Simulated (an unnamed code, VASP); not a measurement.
# ZrCu in two plane-wave programs, part 2 of 2

Aim: how closely do two programs agree when they are given the same cell, functional and k mesh? The cell is taken from a series of runs on this material, whose earlier steps may have relaxed, scaled, displaced or heated it; both programs get it as it stands.

VASP 6.6.1 and the unnamed code.

So far: The structure; VASP: relaxation of cell and atoms, PBEsol.

## (3) the unnamed code: relaxation of cell and atoms, PBEsol

Level of this step: the unnamed code beside VASP: Kohn-Sham DFT, plane waves, PBEsol (unnamed code).

The unnamed code runs on its PAW soft_1 files.

The same cell, functional, mesh and smearing now go to the unnamed code, which takes its cutoff from its data sets.

Contents of input.yaml:

```yaml
crystal:
  lattice:
    - [3.2253276261, 0.0, 0.0]
    - [0.0, 3.2253276261, 0.0]
    - [0.0, 0.0, 3.2253276261]
  atoms:
    - { symbol: Zr, position: [0.5, 0.5, 0.5] }
    - { symbol: Cu, position: [0.0, 0.0, 0.0] }
kpoints:
  mp_grid: { grid: [16, 16, 16] }
hamiltonian:
  xc: pbesol
  pseudopotentials: { kind: paw, paw: { folder: soft_1 }, xc_functional: pbe }
scf:
  occupations: { method: methfessel_paxton, width: 0.2 }
output:
  forces: true
  stress: true
  eigenvalues: true
relax:
  adjacent_minimum: "off"
  f_tol: 0.001
  max_steps: 60
  cell: { stress_tol: 0.01 }
```

Launch:

```
> dft run input.yaml --threads 4 --pin off --max-ram 10240MiB --backend cpu --events-out ev --progress --plain --runs-dir out
```

Numbers of over 12 decimals in the logs are rounded to 6 here.

Log:

```text
Engine: dft, aarch64-unknown-linux-gnu
Pseudopotentials: kind: paw
Pseudopotential: Zr, paw, valence charge 12, recommended cutoff 420 eV (normal), soft_1/Zr.paw
Pseudopotential: Cu, paw, valence charge 19, recommended cutoff 420 eV (normal), soft_1/Cu.paw
Functional definition: PBEsol
  exchange = pbesol_x
  correlation = pbesol_c
Crystal: 2 atoms, lattice volume = 33.552 Å³
Basis set: ecut = 420 eV, 691 PW (Γ), exchange–correlation on 48×48×48 points (8 copies of the dense FFT grid, shifted against one another)
Bands: 20, of which v1, the nominal top of the filled ones, is band 16 counted from 1 (15 counted from 0)
Symmetry: 48 space group operations
Space group: Pm-3m (ITA 221), of the structure as read, at distance tolerance 3.2e-5 Å
k-points: 165 of 4096
Non-local potential: Zr, projectors of the file, l = 0: 3, l = 1: 2, l = 2: 2, l = 3: 1
Non-local potential: Cu, projectors of the file, l = 0: 3, l = 1: 2, l = 2: 3, l = 3: 1
PAW form: soft (Blöchl's): semilocal exchange-correlation on the pseudo side does not see the compensation charge
PAW frozen core: Zr, regenerated for the run's functional, and the local potential with it (the file was generated under x = pbe(κ = 0.804, μ = 0.219515), c = pbe(β = 0.066725))
PAW frozen core: Cu, regenerated for the run's functional, and the local potential with it (the file was generated under x = pbe(κ = 0.804, μ = 0.219515), c = pbe(β = 0.066725))
PAW one-centre angular grid: Zr, 590 points (default); XC on 64 Gauss nodes
PAW one-centre angular grid: Cu, 590 points (default); XC on 64 Gauss nodes
Initial density: superposition of atomic densities (chi_scale 0.1, normalization cell, long waves kept (reshape's long-wave potential 0.00 eV rms))
Initial wavefunctions: pseudopotential atomic-orbital guess
Functional: x = pbesol(κ = 0.804, μ = 0.123457), c = pbesol(β = 0.046)
SCF iter   1: F=—  HF=-10729.455669 eV  |F-HF|=—  |Δ(HF+E_count)|=         —  Δρ=9.41e-1  dr2=2.43e2  ethr=3.10e-3  ⟨swp⟩=4.2  Hψ=12241  notcnv=0
preconditioner: auto → none  [metal: Δε(μ)=0.003 eV  Ē_g=4.506 eV  σ=0.200 eV  W_gap=0.01  n_scr=6 (ndim 8)  ℏωp=24.8 eV  f_vac=0.000  D(μ)=7.49/eV (n_scr^D=146)  sad-step TF]
SCF iter   2: F=—  HF=-10721.245879 eV  |F-HF|=—  |Δ(HF+E_count)|=    8.21e0  S|Δr|=    0.00e0  Δρ=4.62e-1  dr2=6.38e1  ethr=3.10e-3  ⟨swp⟩=2.0  Hψ=7920  notcnv=0
SCF iter   3: F=—  HF=-10718.285570 eV  |F-HF|=—  |Δ(HF+E_count)|=    2.96e0  S|Δr|=    0.00e0  Δρ=1.54e-1  dr2=6.87e0  ethr=3.10e-3  ⟨swp⟩=2.1  Hψ=6342  notcnv=0
SCF iter   4: F=—  HF=-10717.855788 eV  |F-HF|=—  |Δ(HF+E_count)|=   4.30e-1  S|Δr|=    0.00e0  Δρ=7.01e-2  dr2=1.60e0  ethr=3.10e-3  ⟨swp⟩=1.9  Hψ=5035  notcnv=0
SCF iter   5: F=—  HF=-10717.665810 eV  |F-HF|=—  |Δ(HF+E_count)|=   1.90e-1  S|Δr|=    0.00e0  Δρ=1.54e-2  dr2=4.28e-2  ethr=3.10e-3  ⟨swp⟩=2.2  Hψ=4909  notcnv=0
SCF iter   6: F=—  HF=-10717.670930 eV  |F-HF|=—  |Δ(HF+E_count)|=   5.12e-3  S|Δr|=    0.00e0  Δρ=1.15e-2  dr2=4.40e-2  ethr=1.38e-4  ⟨swp⟩=1.6  Hψ=5252  notcnv=0
SCF iter   7: F=—  HF=-10717.664924 eV  |F-HF|=—  |Δ(HF+E_count)|=   6.01e-3  S|Δr|=    0.00e0  Δρ=1.97e-3  dr2=1.07e-3  ethr=1.38e-4  ⟨swp⟩=1.4  Hψ=3400  notcnv=0
SCF iter   8: F=—  HF=-10717.664837 eV  |F-HF|=—  |Δ(HF+E_count)|=   8.64e-5  S|Δr|=    0.00e0  Δρ=3.87e-4  dr2=3.77e-5  ethr=3.46e-6  ⟨swp⟩=2.2  Hψ=4242  notcnv=0
SCF iter   9: F=—  HF=-10717.664835 eV  |F-HF|=—  |Δ(HF+E_count)|=   2.35e-6  S|Δr|=    0.00e0  Δρ=9.20e-5  dr2=2.63e-6  ethr=1.22e-7  ⟨swp⟩=1.5  Hψ=3535  notcnv=0
SCF iter  10: F=—  HF=-10717.664835 eV  |F-HF|=—  |Δ(HF+E_count)|=   2.99e-7  S|Δr|=    0.00e0  Δρ=4.66e-5  dr2=6.28e-7  ethr=8.49e-9  ⟨swp⟩=1.5  Hψ=3491  notcnv=0
SCF iter  11: F=-10717.664835 eV  HF=-10717.664835 eV  |F-HF|=6.57e-10  |Δ(HF+E_count)|=   7.78e-8  S|Δr|=    0.00e0  Δρ=1.91e-6  dr2=8.80e-10  ethr=3.23e-10  ⟨swp⟩=2.8  Hψ=11731  notcnv=0
SCF 1 converged in 11 iterations: F = -10717.664835 eV  dr2 = 8.80e-10
  greatest PAW one-centre occupation: 1.000 electrons in one spin orbital (limit 2), on the Cu atom at site 1 (counted from 0), in its partial waves of l = 0
relax step   1: F+E_penalty+E_count = -10717.66483463 eV  Δ(F+E_penalty+E_count) = +0.000e0 eV  max|allowed force component| = 1.394e-29 eV/Å  Δτ_max = 0.0000 Å  P = -0.032 GPa  Ω = 33.552 Å³  (11 SCF iters, dr2 threshold 1.00e-7 eV, accepted)
[...]
relax step   2: F+E_penalty+E_count = -10717.66483810 eV  Δ(F+E_penalty+E_count) = -3.475e-6 eV  max|allowed force component| = 1.709e-30 eV/Å  Δτ_max = 0.0000 Å  P = +0.035 GPa  Ω = 33.535 Å³  energy of the carried Pulay correction = +3.622e-6 eV  (5 SCF iters, dr2 threshold 2.52e-9 eV, rejected (line search))
[...]
relax step   3: F+E_penalty+E_count = -10717.66483717 eV  Δ(F+E_penalty+E_count) = -2.542e-6 eV  max|allowed force component| = 2.597e-30 eV/Å  Δτ_max = 0.0000 Å  P = +0.000 GPa  Ω = 33.544 Å³  energy of the carried Pulay correction = +1.735e-6 eV  (6 SCF iters, accepted)
[...]
relax step   4: F+E_penalty+E_count = -10717.66483612 eV  Δ(F+E_penalty+E_count) = +1.050e-6 eV  max|allowed force component| = 2.630e-30 eV/Å  Δτ_max = 0.0000 Å  P = -0.000 GPa  Ω = 33.544 Å³  stress off target by 3.31e-5 GPa  SCF on the basis re-selected at this cell (its energy is not comparable with the rows above)  (6 SCF iters)
basis re-selected at this cell: Δ(F+E_penalty+E_count) = +1.050e-6 eV, ΔP = -0.000 GPa vs the last step (what re-selecting the basis moved, of the pressure what is left beyond the Pulay correction that the steps carried, after the strain that the cell walked since its last selection, with what the two solves' SCF thresholds leave and, on support functions, any second-order correction that the steps lacked; it is no m [...]
SCF converged after 6 iterations
Stability not checked: this state was not tested for a lower state beside it, because cold or Methfessel-Paxton smearing, or corrected tetrahedra, fill the levels in a way that the test cannot read (fill_not_monotonic; see scf.lower_state_search)
Free energy (F): -10717.664836 eV
Harris-Foulkes:  -10717.664836 eV  (|F-HF|=1.82e-12)
Internal energy: -10717.657739 eV  (E = F + TS)
E sigma→0 (E₀):  -10717.663062 eV
Entropy (-TS):   -0.007097 eV (-3.549 meV/atom)
Fermi energy:    15.437585 eV
--- Per-component energies (eV) ---
  E_band       = -469.980399
  E_kinetic    = 580.709877
  E_local      = -5765.898473  (includes V_loc(G=0)·N_el)
  E_nonlocal   = 964.303222
  E_hartree    = 2428.606983
  E_xc         = -223.151143
  E_vxc        = -272.475712  (∫ρ·V_xc dr)
  E_paw        = -4687.486832  (= ΣΔE_a)
  E_vpaw       = -833.834122  (= ΣTr[D̂ρ^β])
  E_aug_tail   = 0.000920  (compensation charges beyond the density's cutoff)
  E_ewald      = -4015.114217
  E_core_change = 0.371924  (= ΣΔE_core)
  E_smearing   = -0.007097  (= −TS)
  E_closure    = -0.000000  (closes the sum)
  Σ components = -10717.664836   (vs F -10717.664836, Δ=0.00e0)
--- Forces (eV/Å), atoms counted from 1 ---
  atom   1  Zr     0.00000000     0.00000000    -0.00000000
  atom   2  Cu    -0.00000000     0.00000000     0.00000000
  max |Σ_I F_I| component: 5.26e-30 eV/Å
--- Stress (GPa, compression-positive) ---
       -0.000033      -0.000000       0.000000
       -0.000000      -0.000033       0.000000
        0.000000       0.000000      -0.000033
  P = ⅓ Tr σ = -0.0000 GPa (-0.000 kbar)
--- Band table (eV; the first three rows and the last of 165) ---
  k-point 0: bands = [... 12 lower, 12.3496, 12.3496, 15.3528, 15.3528, 19.5600, 19.5600, 19.5600, 22.4322]
  k-point 1: bands = [... 12 lower, 12.3470, 12.3549, 15.3359, 15.3715, 19.3100, 19.3100, 19.5549, 22.1729]
  k-point 2: bands = [... 12 lower, 12.3402, 12.3700, 15.2859, 15.4087, 18.7633, 18.7633, 19.5403, 21.5635]
  k-point 164: bands = [... 12 lower, 12.8185, 12.9126, 12.9126, 12.9126, 18.0806, 21.0036, 21.0036, 22.7431]
--- Relaxed structure (3 steps of the walk, 2 accepted, 1 SCFs on fresh bases) ---
  F+E_penalty+E_count = -10717.66483612 eV   max|allowed force component| = 2.630e-30 eV/Å   (the final SCF, on the basis selected at the relaxed cell)
  cell:  # Å, volume = 33.5441 Å³
    - [3.225067, 0, 0]
    - [0, 3.225067, 0.0]
    - [0, 0.0, 3.225067]
  atoms:
    - { symbol: Zr, position: [0.5, 0.5, 0.5] }
    - { symbol: Cu, position: [0, 0, 0] }
```

Elapsed: 7.1 s, on 4 threads of Arm Neoverse V1, shared host; peak memory 0.48 GiB.

Reading the cycles: dr2 is the Hartree energy of the density residual (eV), the measure of convergence; HF is the Harris–Foulkes estimate of the energy, which meets the free energy F at convergence.

## (4) Comparison

Known differences besides the potentials themselves: the data sets hold 31 valence electrons in the unnamed code (on its PAW soft_1 files) and 23 in VASP; the cutoff is 420 eV in the unnamed code and 600 eV in VASP; the unnamed code makes its cores anew for this functional, VASP keeps those of its PBE data sets; the unnamed code adds a Pulay correction to the stress that steers its cell, VASP none. Total energies have different zeros and are not compared.

Both answers:

```csv
quantity,unnamed code,VASP,difference
volume (Å³),33.54,33.60,-0.17 %
"edge a after relaxation, in the typed setting (Å)",3.225,3.227,-0.06 %
```

## (5) Outcome

```
difference in volume (relaxation of cell and atoms, PBEsol) : -0.17 %
```

The difference in volume is -0.17 % (relaxation of cell and atoms, PBEsol), within the 1.2 % picked in this series as the mark of a large difference, as far as the stopping tolerances let one tell. The data sets hold unlike numbers of valence electrons (31 in the unnamed code and 23 in VASP), so part of the differences may come from the potentials. Such differences can come from data sets, numerical settings and the points named under the comparisons, not from the functional's error against experiment.

[Lines on the potential files, build, host, timing and source positions are cut from VASP's logs without a mark.]

[Logs are printed without paths, hosts, clocks, repeated set-up lines and the standing remarks that a program may print on its own settings, such as how far it seeks lower states.]

[Hosts, paths, dates, database ids (printed as entryN), source tags and the programs' standing remarks are cut or masked in the printed files.]

[VASP runs that did not converge can be left out without a line of their own.]
